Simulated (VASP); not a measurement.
# CuB18N18 (a cell with a defect) in VASP: a series of runs, part 3 of 3

VASP 6.6.1. Earlier steps stand in the parts before.

**4. Single point, PBE, collinear spin**

Contents of INCAR:

```
SYSTEM = CuB18N18
PREC     = Accurate       ! precision mode
ENCUT    = 520            ! plane-wave cutoff, eV
EDIFF    = 1E-6           ! SCF threshold, eV
ISMEAR   = 0              ! smearing method
SIGMA    = 0.01           ! smearing width, eV
LREAL    = Auto         
LASPH    = .TRUE.         ! aspherical terms in the spheres
NELM     = 200            ! most SCF steps
ALGO     = Normal         ! electronic algorithm
ISIF     = 2              ! what is computed and relaxed
LWAVE    = .FALSE.        ! write WAVECAR
LCHARG   = .TRUE.         ! write CHGCAR
ISPIN    = 2              ! spin polarisation
MAGMOM   = 0 0 0.01 0.01 0.01 0.01 0.01 0.01 0.01 0.03 0.02 0.01 0.01 0.01 0.01 0.02 0.03 0.01 0.01 0.01 0 0 0 0 0 0 -0.01 0 0 0 0 0 0 0 0 -0.01 0.03 ! initial moments
LORBIT   = 11             ! projections on sites
NUPDOWN  = 1.0            ! fixed moment
LMAXMIX  = 4              ! l up to which the mixer works
GGA      = PE             ! functional
LELF     = .TRUE.         ! ELF
LVHAR    = .TRUE.       
NBANDS   = 106            ! bands
GGA_COMPAT= .FALSE.
```

Contents of KPOINTS:

```
Automatic mesh
0
Gamma
  1 1 1
  0.25 0.25 0.25
```

Contents of POSCAR:

```
CuB18N18
1.0
    7.4650312809      0.0000000000      0.0000000000
   -3.7325156404      6.4649067293      0.0000000000
    0.0000000000      0.0000000000      6.4954828800
B N Cu
18 18 1
Direct
    0.1523938823      0.1776122465      0.2360391506
    0.1809394510      0.1557210868      0.7639608494
    0.1520938416      0.5108940611      0.2348071267
    0.1798600604      0.4887124091      0.7644240383
    0.1534732729      0.8446209242      0.2355759617
    0.1812394917      0.8224392722      0.7651928733
    0.4853727184      0.1765560923      0.2339200868
    0.5139005442      0.1552426829      0.7674925347
    0.4825356907      0.5069503662      0.2222434851
    0.5100999012      0.4858725717      0.7766074273
    0.4843242034      0.8455722571      0.2319207530
    0.5127170882      0.8232654485      0.7796048436
    0.8194327892      0.1780906504      0.2325074653
    0.8479606149      0.1567772410      0.7660799132
    0.8206162451      0.5100678848      0.2203951564
    0.8490091299      0.4877610762      0.7680792470
    0.8232334321      0.8474607617      0.2233925727
    0.8507976427      0.8263829672      0.7777565149
    0.0707504385      0.2659652539      0.7585651408
    0.2625828949      0.0673680794      0.2414348592
    0.0707130369      0.5996893718      0.7606010673
    0.2616014872      0.3999644843      0.2326988570
    0.0717318461      0.9333688491      0.7673011430
    0.2626202964      0.7336439616      0.2393989327
    0.4028701316      0.2644140878      0.7674359981
    0.5963369618      0.0672390185      0.2359341001
    0.4023042706      0.5998547731      0.7776359432
    0.5964560025      0.3991420841      0.2226449066
    0.4034569620      0.9328789157      0.7673127628
    0.5960841884      0.7339362431      0.2237050217
    0.7369963715      0.2660943149      0.7640658999
    0.9304632018      0.0689192456      0.2325640019
    0.7372491449      0.5993970902      0.7762949783
    0.9298763714      0.4004544176      0.2326872372
    0.7368773309      0.9341912493      0.7773550934
    0.9310290628      0.7334785603      0.2223640568
    0.6666666667      0.6666666667      0.5000000000
```

Command:

```bash
cat potpaw_PBE.64/B/POTCAR potpaw_PBE.64/N/POTCAR potpaw_PBE.64/Cu/POTCAR > POTCAR
mpirun -np 1 vasp_std > vasp.out
```

Run time: 27 min. Hardware: 1 thread of Intel Xeon Platinum 8259CL at 2.50GHz (Skylake/Cascade Lake), shared host; peak memory 0.64 GiB.

Results (log left out):

```
Free energy                                           : -315.3530 eV
Pressure                                              : 12.3 GPa
Largest force                                         : 0.330 eV/Å
Net moment                                            : 1.00 μB per cell
Site moments                                          : B +0.00, +0.01, +0.02, +0.04, +0.03 (each value once); N +0.01, +0.00, -0.01, -0.00 (each value once); Cu +0.06 μB
Valence electrons inside the program's atomic spheres : B 2.22, 2.23, 2.21 (each value once); N 4.04, 4.05, 4.03, 4.02, 4.00 (each value once); Cu 10.08
```

Forces in eV/Å, atoms in the order of the input:
```
B   -0.211  0.190  0.013
B    0.211 -0.190 -0.013
B   -0.205  0.049 -0.020
B    0.192 -0.091  0.009
B   -0.192  0.091 -0.009
B    0.205 -0.049  0.020
B   -0.142  0.135  0.036
B    0.226 -0.163 -0.037
B   -0.101  0.106  0.075
B    0.177 -0.139  0.046
B   -0.068  0.060 -0.035
B    0.270 -0.016  0.079
B   -0.226  0.163  0.037
B    0.142 -0.135 -0.036
B   -0.270  0.016 -0.079
B    0.068 -0.060  0.035
B   -0.177  0.139 -0.046
B    0.101 -0.106 -0.075
N   -0.192  0.110 -0.018
N    0.192 -0.110  0.018
N   -0.161  0.076  0.018
N    0.118 -0.198 -0.005
N   -0.118  0.198  0.005
N    0.161 -0.076 -0.018
N   -0.219  0.154  0.002
N    0.162 -0.039  0.034
N   -0.209  0.065 -0.030
N    0.269 -0.090 -0.034
N   -0.279  0.174 -0.027
N    0.022  0.008 -0.086
N   -0.162  0.039 -0.034
N    0.219 -0.154 -0.002
N   -0.022 -0.008  0.086
N    0.279 -0.174  0.027
N   -0.269  0.090  0.034
N    0.209 -0.065  0.030
Cu   0.000  0.000  0.000
```

Stress tensor (GPa, compression positive):
```
16.10 -1.30 -0.30
-1.30 14.68  0.17
-0.30  0.17  6.00
```

Caveat: the k points lie up to 0.97 Å⁻¹ apart; the total moment is fixed, so each spin has its own Fermi level.

**5. Single point, PBE, collinear spin**

Contents of INCAR:

```
  ALGO = Normal
  EDIFF = 1E-6
  ENCUT = 520
  GGA = PE
  GGA_COMPAT = False
  ISIF = 2
  ISMEAR = 0
  ISPIN = 2
  LASPH = True
  LCHARG = False
  LMAXMIX = 4
  LORBIT = 11
  LREAL = Auto
  LWAVE = False
  MAGMOM = 0.01 0.01 0.01 0.02 0.02 0.01 0.01 0.01 0.01 0.04 0.01 0.04 0.01 0.01 0.04 0.01 0.04 0.01 0.01 0.01 0.01 0 0 0.01 0.01 0.01 0.05 0.02 0.01 0.02 0.01 0.01 0.02 0.01 0.02 0.05 0.15
  NBANDS = 106
  NELECT = 156.0
  NELM = 200
  NUPDOWN = 2.0
  PREC = Accurate
  SIGMA = 0.01
```

KPOINTS is that of step 4.

Contents of POSCAR:

```
CuB18N18
1.0
    7.4650312809      0.0000000000      0.0000000000
   -3.7325156404      6.4649067293      0.0000000000
    0.0000000000      0.0000000000      6.4954828800
B N Cu
18 18 1
Direct
   -0.0000755838      0.1724320786      0.2321734799
    0.3334089172      0.1609012548      0.7678265201
   -0.0001537033      0.5051074682      0.2287990604
    0.3312362234      0.4933022214      0.7820715476
    0.0020971100      0.8400311119      0.2179284524
    0.3334870366      0.8282258651      0.7712009396
    0.3331933290      0.1721760228      0.2365436576
    0.6657366010      0.1610737544      0.7643134707
    0.3321790474      0.5050680846      0.2203625865
    0.6661364180      0.4937036989      0.7612337668
    0.3330612307      0.8388451622      0.2342625725
    0.6655841985      0.8289769169      0.7649391851
    0.6675967324      0.1722595789      0.2356865293
    1.0001400043      0.1611573105      0.7634563424
    0.6677491349      0.5043564165      0.2350608149
    1.0002721027      0.4944881711      0.7657374275
    0.6671969153      0.8396296344      0.2387662332
    1.0011542859      0.8282652487      0.7796374135
    0.2221459357      0.2710984087      0.7648471605
    0.1111873977      0.0622349247      0.2351528395
    0.2226109847      0.6049868313      0.7666876421
    0.1105043200      0.3950698294      0.2296307917
    0.2228290133      0.9382635039      0.7703692083
    0.1107223487      0.7283465020      0.2333123579
    0.5543444180      0.2698997274      0.7659484699
    0.4443208558      0.0617720657      0.2436571529
    0.5523083134      0.6035534807      0.7998744981
    0.4419222848      0.3935597314      0.2250541088
    0.5547316381      0.9401312706      0.7711074355
    0.4416637890      0.7279614359      0.2228676245
    0.8890124776      0.2715612676      0.7563428471
    0.7789889153      0.0634336060      0.2340515301
    0.8916695443      0.6053718975      0.7771323755
    0.7786016952      0.3932020627      0.2288925645
    0.8914110485      0.9397736019      0.7749458912
    0.7810250199      0.7297798526      0.2001255019
    0.6666666667      0.6666666667      0.5000000000
```

Command:

```bash
cat potpaw_PBE.64/B/POTCAR potpaw_PBE.64/N/POTCAR potpaw_PBE.64/Cu/POTCAR > POTCAR
mpirun -np 1 vasp_std > vasp.out
```

It took 30 min on 1 thread of Intel Xeon Platinum 8259CL at 2.50GHz (Skylake/Cascade Lake), shared host; peak memory 0.64 GiB.

It converged, with:

```
Free energy                                           : -308.5321 eV
Largest force                                         : 0.365 eV/Å
Net moment                                            : 2.00 μB per cell
Site moments                                          : B +0.01, +0.03, +0.02, +0.08, +0.07 (each value once); N +0.01, -0.00, +0.06, +0.02, +0.03 (each value once); Cu +0.27 μB
Valence electrons inside the program's atomic spheres : B 2.23, 2.24, 2.20, 2.21 (each value once); N 4.05, 4.04, 4.00, 4.03 (each value once); Cu 10.19
```

Forces on the atoms (eV/Å):
```
B   -0.241  0.163 -0.007
B    0.241 -0.163  0.007
B   -0.275  0.140  0.015
B    0.193 -0.127 -0.009
B   -0.193  0.127  0.009
B    0.275 -0.140 -0.015
B   -0.132  0.119 -0.024
B    0.126 -0.074  0.017
B   -0.234  0.162 -0.004
B    0.159 -0.119 -0.037
B   -0.183  0.112  0.028
B    0.137 -0.059  0.036
B   -0.126  0.074 -0.017
B    0.132 -0.119  0.024
B   -0.137  0.059 -0.036
B    0.183 -0.112 -0.028
B   -0.159  0.119  0.037
B    0.234 -0.162  0.004
N   -0.223  0.197 -0.007
N    0.223 -0.197  0.007
N   -0.251  0.154 -0.012
N    0.299 -0.207 -0.025
N   -0.299  0.207  0.025
N    0.251 -0.154  0.012
N   -0.087  0.078 -0.015
N    0.133 -0.107  0.009
N   -0.126  0.055  0.003
N    0.231 -0.148  0.018
N   -0.220  0.045 -0.044
N    0.195 -0.120  0.002
N   -0.133  0.107 -0.009
N    0.087 -0.078  0.015
N   -0.195  0.120 -0.002
N    0.220 -0.045  0.044
N   -0.231  0.148 -0.018
N    0.126 -0.055 -0.003
Cu   0.000  0.000  0.000
```

Caveat: the k points lie up to 0.97 Å⁻¹ apart; the cell carries a net charge on a neutralising background, which shifts energy and pressure; the cell is charged against a uniform background, so pressure and absolute levels hang on convention; the moment is held away from its start; the total moment is fixed, so each spin has its own Fermi level.
